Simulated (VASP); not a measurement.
# YN (Fm-3m) in VASP: notebook

One crystal, YN, is run at these levels: PBE; tasks: G0W0 quasiparticle levels.

All numbers are computed with VASP 6.6.1; they aren't measurements. Logs are shortened: lines on timing, memory, paths and dates and some standing lists are left out, and cuts for length are marked.

## Step 1: The crystal as given

The structure is cubic, space group Fm-3m (No. 225). The conventional cell has a = 4.877 Å, b = 4.877 Å, c = 4.877 Å, α = 90.00°, β = 90.00°, γ = 90.00°. Y (site symmetry m-3m) is surrounded by 6 N at 2.44 Å. Around N (site symmetry m-3m) lie 6 Y at 2.44 Å.

## Step 2: G0W0 quasiparticle levels, PBE

File POSCAR:

```
YN
1.0
    0.0000000000      2.4385000000      2.4385000000
    2.4385000000      0.0000000000      2.4385000000
    2.4385000000      2.4385000000      0.0000000000
Y N
1 1
Direct
    0.0000000000      0.0000000000      0.0000000000
    0.5000000000      0.5000000000      0.5000000000
```

File INCAR.step1:

```
PREC = Accurate
ENCUT = 450
EDIFF = 1E-8
ISMEAR = 0
SIGMA = 0.01
LREAL = False
LASPH = True
NELM = 60
ALGO = Normal
LWAVE = True
LCHARG = False
GGA = PE
```

File INCAR.step2:

```
PREC = Accurate
ENCUT = 450
EDIFF = 1E-8
ISMEAR = 0
SIGMA = 0.01
LREAL = False
LASPH = True
NELM = 1
ALGO = Exact
LWAVE = True
LCHARG = False
GGA = PE
NBANDS = 124
LOPTICS = True
ISTART = 1
```

File INCAR.step3:

```
PREC = Accurate
ENCUT = 450
EDIFF = 1E-8
ISMEAR = 0
SIGMA = 0.01
LREAL = False
LASPH = True
ALGO = EVGW0
LWAVE = False
LCHARG = False
GGA = PE
NELMGW = 1
NBANDS = 124
ENCUTGW = 200
NOMEGA = 48
PRECFOCK = Fast
ISTART = 1
NBANDSGW = 16
```

File KPOINTS:

```
Automatic mesh
0
Gamma
  3 3 3
```

Potentials or basis: VASP PAW PBE potentials, release 64 (Y_sv_GW, N_GW).

Started as:

```
$ cat potpaw_PBE.64/Y_sv_GW/POTCAR potpaw_PBE.64/N_GW/POTCAR > POTCAR
$ cp INCAR.step1 INCAR
$ mpirun -np 1 vasp_std > vasp.out
$ cp INCAR.step2 INCAR
$ mpirun -np 1 vasp_std > vasp.out
$ cp INCAR.step3 INCAR
$ mpirun -np 1 vasp_std > vasp.out
```

OUTCAR:

```text
PREC = Accurate
   ENCUT = 450
   EDIFF = 1E-8
   ISMEAR = 0
   LREAL = False
   LASPH = True
   GGA = PE
   NELMGW = 1
   ENCUTGW = 200
   PRECFOCK = Fast
   ISTART = 1

 Found      4 irreducible k-points:

 Following reciprocal coordinates:
            Coordinates               Weight
  0.000000  0.000000  0.000000      1.000000
  0.333333  0.000000  0.000000      8.000000
  0.333333  0.333333  0.000000      6.000000
 -0.333333  0.333333  0.000000     12.000000
   k-points           NKPTS =      4   k-points in BZ     NKDIM =     27   number of bands    NBANDS=    124
   number of dos      NEDOS =    301   number of ions     NIONS =      2
   total plane-waves  NPLWV =  13824
   dimension x,y,z NGX =    24 NGY =   24 NGZ =   24
   dimension x,y,z NGXF=    48 NGYF=   48 NGZF=   48
   ions per type =               1   1
   NGX,Y,Z   is equivalent  to a cutoff of  11.57, 11.57, 11.57 a.u.
   NGXF,Y,Z  is equivalent  to a cutoff of  23.14, 23.14, 23.14 a.u.
 SYSTEM =  unknown system
   PREC   = accura    normal or accurate (medium, high low for compatibility)
   ISTART =      1    job   : 0-new  1-cont  2-samecut
   ICHARG =      0    charge: 1-file 2-atom 10-const
   ISPIN  =      1    spin polarized calculation?
   LNONCOLLINEAR =      F non collinear calculations
   LSORBIT =      F    spin-orbit coupling
   LASPH  =      T    aspherical Exc in radial PAW
   ENCUT  =  450.0 eV  33.07 Ry    5.75 a.u.   5.96  5.96  5.96*2*pi/ulx,y,z
   NELM   =     60;   NELMIN=  2; NELMDL=  0     # of ELM steps
   EDIFF  = 0.1E-07   stopping-criterion for ELM
   LREAL  =      F    real-space projection
   EDIFFG = 0.1E-06   stopping-criterion for IOM
   NSW    =      0    number of steps for IOM
   IBRION =     -1    ionic relax: 0-MD 1-quasi-New 2-CG
   NFREE  =      0    steps in history (QN), initial steepest desc. (CG)
   ISIF   =      0    stress and relaxation
   ISYM   =      3    0-nonsym 1-usesym 2-fastsym
   POTIM  = 0.5000    time-step for ionic-motion
   TEBEG  =    0.0;   TEEND  =   0.0 temperature during run
   PSTRESS=    0.0 pullay stress
   NELECT =      16.0000    total number of electrons
   NUPDOWN=      -1.0000    fix difference up-down
   EMIN   =  10.00;   EMAX   =-10.00  energy-range for DOS
   EFERMI =   0.00;   METHOD = LEGACY
   ISMEAR =     0;   SIGMA  =   0.01  broadening in eV -4-tet -1-fermi 0-gaus
   EFERMI_NEDOS =   21; number of points for ismear=-14 and -15
   IALGO  =     38    algorithm
   IMIX   =      4    mixing-type and parameters
     AMIX     =   0.40;   BMIX     =  1.00
     AMIX_MAG =   1.60;   BMIX_MAG =  1.00
  volume/ion in A,a.u.               =      14.50        97.85
  Fermi-wavevector in a.u.,A,eV,Ry     =   1.342710  2.537353 24.529520  1.802869
  Thomas-Fermi vector in A             =   2.470842
   LORBIT       =      0    0 simple, 1 ext, 2 COOP (PROOUT), +10 PAW based schemes
   GGA     = PE    functional components
   LHFCALC =     T    Hartree Fock is set to
   PRECFOCK=fast      Normal, Fast or Accurate (Low or Medium for compatibility)
   ENCUT4O =  -1.0   cutoff for four orbital integrals eV
   NKREDX  =     1    reduce k-point grid by
   NKREDY  =     1    reduce k-point grid by
   NKREDZ  =     1    reduce k-point grid by
   AEXX    =    1.0000 exact exchange contribution
   HFSCREEN=    0.0000 screening length (either q_TF or 0.3 A-1)
   HFSCREENC=   0.0000 screening length for correlation (either q_TF or 0.3 A-1)
   ENCUTFOCK=  -1.0 apply spherical cutoff to Coloumb kernel
   IVDW    =     0    specifies the selected vdW correction
   LEPSILON=     F    determine dielectric tensor
   LRPA    =     F    only Hartree local field effects (RPA)
   LRPAFORCE           =     F    calculate RPA forces
   ENCUTGW             = 200.0    cutoff for response function in eV
   ENCUTGWSOFT         = 160.0    soft cutoff for Coulomb kernel in GW response function in eV
   ENCUTLF             =  -1.0    cutoff for local field effects
   NELMGW              =     1    number of iterations in solving QP/BSE equation
   NELMHF              =     1    number of iterations in the inner HF iteration
   NKREDLFX            =     1    NKREDLFY  =   1   NKREDLFZ  =   1
 non-spin polarized calculation
 Gauss-broadening in eV      SIGMA  =   0.01
  energy-cutoff  :      450.00
  volume of cell :       29.00
 maximum number of plane-waves:       634
  NGX = 14; NGY = 14; NGZ = 14
   NGX = 11   NGY = 11   NGZ = 11
 maximum number of plane-waves:       194

 QP shifts <psi_nk| G(iteration)W_0 |psi_nk>: iteration 1
 for sc-GW calculations column KS-energies equals QP-energies in previous step
 and V_xc(KS)=  KS-energies - (<T + V_ion + V_H > + <T+V_H+V_ion>^1  + <V_x>^1)

 k-point   1 :       0.0000    0.0000    0.0000
  band No.  KS-energies  QP-energies   sigma(KS)   V_xc(KS)     V^pw_x(r,r')   Z            occupation Imag(sigma)

      1     -33.1403     -34.0998     -20.7826     -19.2364     -31.8877       0.6206       2.0000       1.4506
      2     -12.7957     -14.1499     -20.0963     -18.2226     -25.4885       0.7228       2.0000       0.5573
      3     -12.7957     -14.1499     -20.0963     -18.2226     -25.4885       0.7228       2.0000       0.5573
      4     -12.7957     -14.1499     -20.0963     -18.2226     -25.4885       0.7228       2.0000       0.5573
      5      -5.0720      -5.9836     -17.2903     -15.8803     -25.0804       0.6465       2.0000       1.1847
      6       7.8537       7.5541     -16.9153     -16.5049     -20.0026       0.7300       2.0000       0.2604
[... 8 lines left out ...]
     15      18.5421      18.4536      -8.2552      -8.1455      -2.3117       0.8072       0.0000      -0.6963
     16      31.1484      32.4568     -12.4423     -14.1054      -5.5387       0.7867       0.0000      -1.2893

 k-point   2 :       0.3333    0.0000    0.0000
  band No.  KS-energies  QP-energies   sigma(KS)   V_xc(KS)     V^pw_x(r,r')   Z            occupation Imag(sigma)

      1     -33.0482     -34.0120     -20.8552     -19.3143     -31.9280       0.6254       2.0000       1.4484
      2     -13.6801     -14.9517     -19.2376     -17.4476     -25.2607       0.7104       2.0000       0.8124
      3     -12.8603     -14.2162     -20.0410     -18.1648     -25.4267       0.7227       2.0000       0.5459
      4     -12.8603     -14.2162     -20.0410     -18.1648     -25.4267       0.7227       2.0000       0.5459
      5      -3.7379      -4.7030     -18.4489     -17.0622     -25.6066       0.6959       2.0000       1.0687
      6       4.4756       3.9616     -14.2095     -13.5029     -17.6055       0.7273       2.0000       0.3804
[... 8 lines left out ...]
     15      21.7567      22.3110     -11.6554     -12.3662      -5.0945       0.7798       0.0000      -0.8739
     16      23.8627      24.3331     -10.9045     -11.4881      -4.5626       0.8059       0.0000      -0.8242

 k-point   3 :       0.3333    0.3333    0.0000
  band No.  KS-energies  QP-energies   sigma(KS)   V_xc(KS)     V^pw_x(r,r')   Z            occupation Imag(sigma)

      1     -33.0191     -33.9854     -20.8810     -19.3409     -31.9419       0.6274       2.0000       1.4546
      2     -13.5139     -14.8407     -19.4240     -17.5638     -25.2122       0.7133       2.0000       0.7255
      3     -13.0458     -14.3944     -19.8913     -18.0101     -25.3779       0.7169       2.0000       0.5972
      4     -13.0458     -14.3944     -19.8913     -18.0101     -25.3779       0.7169       2.0000       0.5972
      5      -4.3725      -5.3006     -17.9638     -16.5809     -25.4921       0.6712       2.0000       1.1333
      6       5.3481       4.8493     -15.3182     -14.6266     -18.8404       0.7212       2.0000       0.3398
[... 8 lines left out ...]
     15      22.4395      22.9449     -11.3757     -12.0201      -5.1258       0.7842       0.0000      -0.6593
     16      24.3138      24.7818     -11.0289     -11.6246      -4.5165       0.7856       0.0000      -0.8405

 k-point   4 :      -0.3333    0.3333    0.0000
  band No.  KS-energies  QP-energies   sigma(KS)   V_xc(KS)     V^pw_x(r,r')   Z            occupation Imag(sigma)

      1     -32.9879     -33.9562     -20.9054     -19.3688     -31.9563       0.6302       2.0000       1.4544
      2     -13.5386     -14.8376     -19.3921     -17.5697     -25.2671       0.7128       2.0000       0.7528
      3     -13.4134     -14.7673     -19.5606     -17.6667     -25.2020       0.7149       2.0000       0.6776
      4     -12.9876     -14.3396     -19.9376     -18.0557     -25.3788       0.7184       2.0000       0.5703
      5      -3.9481      -4.8822     -18.3162     -16.9502     -25.6596       0.6838       2.0000       1.0970
      6       5.0113       4.5246     -14.6189     -13.9479     -17.9221       0.7254       2.0000       0.3430
[... 8 lines left out ...]
     15      20.7814      21.4168     -12.3347     -13.1565      -5.7811       0.7732       0.0000      -0.8205
     16      20.8203      21.4503     -12.6430     -13.4698      -6.0424       0.7620       0.0000      -0.7764
```

Wall time 29 s (1 thread of Intel Xeon Platinum 8488C (Sapphire Rapids), shared host); peak memory 0.22 GiB.

These settings aren't checked as converged: the numbers below hold their error.

Results:

```yaml
Band_gap_on_the_k_mesh_mean-field_level: 0.52 eV, indirect (least direct gap 1.04 eV)
Quasiparticle_gap: 1.03 eV
Least_direct_quasiparticle_gap: 1.60 eV
```

Caveat: the k mesh is coarse (spacing up to 0.74 Å⁻¹), so the values aren't converged; bands, screening cutoff and mesh are small and nothing is extrapolated, so the quasiparticle values aren't converged; an odd mesh through Γ misses points on the zone boundary, where band edges often lie.

## Step 3: G0W0 quasiparticle levels, PBE

POSCAR is that of step 2.

File INCAR.step1:

```
ALGO = Normal
EDIFF = 1E-8
ENCUT = 450
GGA = PE
ISMEAR = 0
LASPH = T
LCHARG = F
LREAL = F
LWAVE = T
NELM = 60
PREC = Accurate
SIGMA = 0.01
```

File INCAR.step2:

```
ALGO = Exact
EDIFF = 1E-8
ENCUT = 450
GGA = PE
ISMEAR = 0
ISTART = 1
LASPH = T
LCHARG = F
LOPTICS = T
LREAL = F
LWAVE = T
NBANDS = 182
NELM = 1
PREC = Accurate
SIGMA = 0.01
```

File INCAR.step3:

```
ALGO = EVGW0
EDIFF = 1E-8
ENCUT = 450
ENCUTGW = 260
GGA = PE
ISMEAR = 0
ISTART = 1
LASPH = T
LCHARG = F
LREAL = F
LWAVE = F
NBANDS = 182
NBANDSGW = 16
NELMGW = 1
NOMEGA = 48
PREC = Accurate
PRECFOCK = Fast
SIGMA = 0.01
```

File KPOINTS:

```
k-points
0
Gamma
  5 5 5
```

Potentials or basis: VASP PAW PBE potentials, release 64 (Y_sv_GW, N_GW).

Started as:

```
$ cat potpaw_PBE.64/Y_sv_GW/POTCAR potpaw_PBE.64/N_GW/POTCAR > POTCAR
$ cp INCAR.step1 INCAR
$ mpirun -np 1 vasp_std > vasp.out
$ cp INCAR.step2 INCAR
$ mpirun -np 1 vasp_std > vasp.out
$ cp INCAR.step3 INCAR
$ mpirun -np 1 vasp_std > vasp.out
```

OUTCAR:

```text
EDIFF = 1E-8
   ENCUT = 450
   ENCUTGW = 260
   GGA = PE
   ISMEAR = 0
   ISTART = 1
   LASPH = T
   LREAL = F
   NELMGW = 1
   PREC = Accurate
   PRECFOCK = Fast

 Found     10 irreducible k-points:

 Following reciprocal coordinates:
            Coordinates               Weight
  0.000000  0.000000  0.000000      1.000000
  0.200000  0.000000  0.000000      8.000000
  0.400000  0.000000  0.000000      8.000000
  0.200000  0.200000  0.000000      6.000000
  0.400000  0.200000  0.000000     24.000000
 -0.400000  0.200000  0.000000     24.000000
   k-points           NKPTS =     10   k-points in BZ     NKDIM =    125   number of bands    NBANDS=    182
   number of dos      NEDOS =    301   number of ions     NIONS =      2
   total plane-waves  NPLWV =  13824
   dimension x,y,z NGX =    24 NGY =   24 NGZ =   24
   dimension x,y,z NGXF=    48 NGYF=   48 NGZF=   48
   ions per type =               1   1
   NGX,Y,Z   is equivalent  to a cutoff of  11.57, 11.57, 11.57 a.u.
   NGXF,Y,Z  is equivalent  to a cutoff of  23.14, 23.14, 23.14 a.u.
 SYSTEM =  unknown system
   PREC   = accura    normal or accurate (medium, high low for compatibility)
   ISTART =      1    job   : 0-new  1-cont  2-samecut
   ICHARG =      0    charge: 1-file 2-atom 10-const
   ISPIN  =      1    spin polarized calculation?
   LNONCOLLINEAR =      F non collinear calculations
   LSORBIT =      F    spin-orbit coupling
   LASPH  =      T    aspherical Exc in radial PAW
   ENCUT  =  450.0 eV  33.07 Ry    5.75 a.u.   5.96  5.96  5.96*2*pi/ulx,y,z
   NELM   =     60;   NELMIN=  2; NELMDL=  0     # of ELM steps
   EDIFF  = 0.1E-07   stopping-criterion for ELM
   LREAL  =      F    real-space projection
   EDIFFG = 0.1E-06   stopping-criterion for IOM
   NSW    =      0    number of steps for IOM
   IBRION =     -1    ionic relax: 0-MD 1-quasi-New 2-CG
   NFREE  =      0    steps in history (QN), initial steepest desc. (CG)
   ISIF   =      0    stress and relaxation
   ISYM   =      3    0-nonsym 1-usesym 2-fastsym
   POTIM  = 0.5000    time-step for ionic-motion
   TEBEG  =    0.0;   TEEND  =   0.0 temperature during run
   PSTRESS=    0.0 pullay stress
   NELECT =      16.0000    total number of electrons
   NUPDOWN=      -1.0000    fix difference up-down
   EMIN   =  10.00;   EMAX   =-10.00  energy-range for DOS
   EFERMI =   0.00;   METHOD = LEGACY
   ISMEAR =     0;   SIGMA  =   0.01  broadening in eV -4-tet -1-fermi 0-gaus
   EFERMI_NEDOS =   21; number of points for ismear=-14 and -15
   IALGO  =     38    algorithm
   IMIX   =      4    mixing-type and parameters
     AMIX     =   0.40;   BMIX     =  1.00
     AMIX_MAG =   1.60;   BMIX_MAG =  1.00
  volume/ion in A,a.u.               =      14.50        97.85
  Fermi-wavevector in a.u.,A,eV,Ry     =   1.342710  2.537353 24.529520  1.802869
  Thomas-Fermi vector in A             =   2.470842
   LORBIT       =      0    0 simple, 1 ext, 2 COOP (PROOUT), +10 PAW based schemes
   GGA     = PE    functional components
   LHFCALC =     T    Hartree Fock is set to
   PRECFOCK=fast      Normal, Fast or Accurate (Low or Medium for compatibility)
   ENCUT4O =  -1.0   cutoff for four orbital integrals eV
   NKREDX  =     1    reduce k-point grid by
   NKREDY  =     1    reduce k-point grid by
   NKREDZ  =     1    reduce k-point grid by
   AEXX    =    1.0000 exact exchange contribution
   HFSCREEN=    0.0000 screening length (either q_TF or 0.3 A-1)
   HFSCREENC=   0.0000 screening length for correlation (either q_TF or 0.3 A-1)
   ENCUTFOCK=  -1.0 apply spherical cutoff to Coloumb kernel
   IVDW    =     0    specifies the selected vdW correction
   LEPSILON=     F    determine dielectric tensor
   LRPA    =     F    only Hartree local field effects (RPA)
   LRPAFORCE           =     F    calculate RPA forces
   ENCUTGW             = 260.0    cutoff for response function in eV
   ENCUTGWSOFT         = 208.0    soft cutoff for Coulomb kernel in GW response function in eV
   ENCUTLF             =  -1.0    cutoff for local field effects
   NELMGW              =     1    number of iterations in solving QP/BSE equation
   NELMHF              =     1    number of iterations in the inner HF iteration
   NKREDLFX            =     1    NKREDLFY  =   1   NKREDLFZ  =   1
 non-spin polarized calculation
 Gauss-broadening in eV      SIGMA  =   0.01
  energy-cutoff  :      450.00
  volume of cell :       29.00
 maximum number of plane-waves:       635
  NGX = 14; NGY = 14; NGZ = 14
   NGX = 11   NGY = 11   NGZ = 11
 maximum number of plane-waves:       291

 QP shifts <psi_nk| G(iteration)W_0 |psi_nk>: iteration 1
 for sc-GW calculations column KS-energies equals QP-energies in previous step
 and V_xc(KS)=  KS-energies - (<T + V_ion + V_H > + <T+V_H+V_ion>^1  + <V_x>^1)

 k-point   1 :       0.0000    0.0000    0.0000
  band No.  KS-energies  QP-energies   sigma(KS)   V_xc(KS)     V^pw_x(r,r')   Z            occupation Imag(sigma)

      1     -33.0898     -34.2229     -21.0906     -19.2372     -31.8902       0.6113       2.0000       1.3850
      2     -12.7491     -14.3008     -20.3757     -18.2243     -25.4640       0.7212       2.0000       0.5701
      3     -12.7491     -14.3008     -20.3757     -18.2243     -25.4640       0.7212       2.0000       0.5701
      4     -12.7491     -14.3008     -20.3757     -18.2243     -25.4640       0.7212       2.0000       0.5701
      5      -5.2026      -6.2018     -17.4519     -15.9060     -25.1117       0.6463       2.0000       1.2573
      6       7.7092       7.2616     -17.1291     -16.5156     -19.6166       0.7296       2.0000       0.2538
[... 8 lines left out ...]
     15      18.5286      18.5224      -8.2213      -8.2137      -2.4381       0.8161       0.0000      -0.6737
     16      31.1527      32.5338     -12.4316     -14.1226      -5.5534       0.8167       0.0000      -1.3612
[... 84 lines left out ...]
      1     -32.9501     -34.0996     -21.2132     -19.3573     -31.9506       0.6194       2.0000       1.3867
      2     -13.7234     -15.1853     -19.4491     -17.3840     -25.2120       0.7079       2.0000       0.8202
      3     -13.0985     -14.6358     -20.0589     -17.9056     -25.2913       0.7139       2.0000       0.6199
      4     -12.8865     -14.4385     -20.2599     -18.1036     -25.3759       0.7198       2.0000       0.5663
      5      -3.8065      -4.8893     -18.7495     -17.1873     -25.7066       0.6931       2.0000       1.1101
      6       4.3351       3.6852     -14.4644     -13.5662     -17.7762       0.7236       2.0000       0.4414
[... 8 lines left out ...]
     15      20.5721      21.1498     -12.2657     -13.0064      -5.8826       0.7800       0.0000      -0.6693
     16      22.0389      22.6848     -12.1057     -12.9242      -5.5564       0.7892       0.0000      -0.8871

 [... further k-points ...]
```

OUTCAR.step1:

```text
EDIFF = 1E-8
   ENCUT = 450
   GGA = PE
   ISMEAR = 0
   LASPH = T
[... 200 lines left out ...]
 -----------------------------------------------------------------------------------
      0.00000      0.00000      0.00000        -0.000000     -0.000000     -0.000000
      2.43850      2.43850      2.43850         0.000000      0.000000      0.000000
 -----------------------------------------------------------------------------------
    total drift:                                0.000000     -0.000000     -0.000000

  FREE ENERGIE OF THE ION-ELECTRON SYSTEM (eV)
  ---------------------------------------------------
  free  energy   TOTEN  =       -20.3462653136 eV

  energy  without entropy=      -20.3462653136  energy(sigma->0) =      -20.34626531
```

OUTCAR.step2:

```text
EDIFF = 1E-8
   ENCUT = 450
   GGA = PE
   ISMEAR = 0
[... 584 lines left out ...]
  --------------------------------------------------------------------------------------------------------------
     0.00000    37.29392    37.29392    37.29392     0.00000     0.00000     0.00000
     2.64664     7.34284     7.34284     7.34284     0.00000     0.00000     0.00000
     5.29328     4.56966     4.56966     4.56966    -0.00000    -0.00000     0.00000
     7.93991     3.18114     3.18114     3.18114    -0.00000    -0.00000     0.00000
    10.58655    -2.33369    -2.33369    -2.33369     0.00000    -0.00000    -0.00000
    13.23319     0.46858     0.46858     0.46858     0.00000     0.00000    -0.00000
[... 92 lines left out ...]
   259.37050     0.98845     0.98845     0.98845     0.00000     0.00000    -0.00000
   262.01714     0.98870     0.98870     0.98870     0.00000     0.00000    -0.00000
```

Wall time 7.7 min (1 thread of AMD EPYC 9R14 (Zen 4), shared host); peak memory 0.56 GiB.

The run converged, but some of its settings lie outside the range that counts as converged, so its numbers aren't taken as properties of the crystal.

Results:

| Quantity | Value |
| --- | --- |
| Band gap on the k mesh, mean-field level | 0.34 eV, indirect (least direct gap 0.78 eV) |
| Quasiparticle gap | 0.98 eV |
| Least direct quasiparticle gap | 1.48 eV |

Caveat: the k mesh is coarse (spacing up to 0.45 Å⁻¹), so the values aren't converged; bands, screening cutoff and mesh are small and nothing is extrapolated, so the quasiparticle values aren't converged; an odd mesh through Γ misses points on the zone boundary, where band edges often lie.

[end of part 1 of 2]
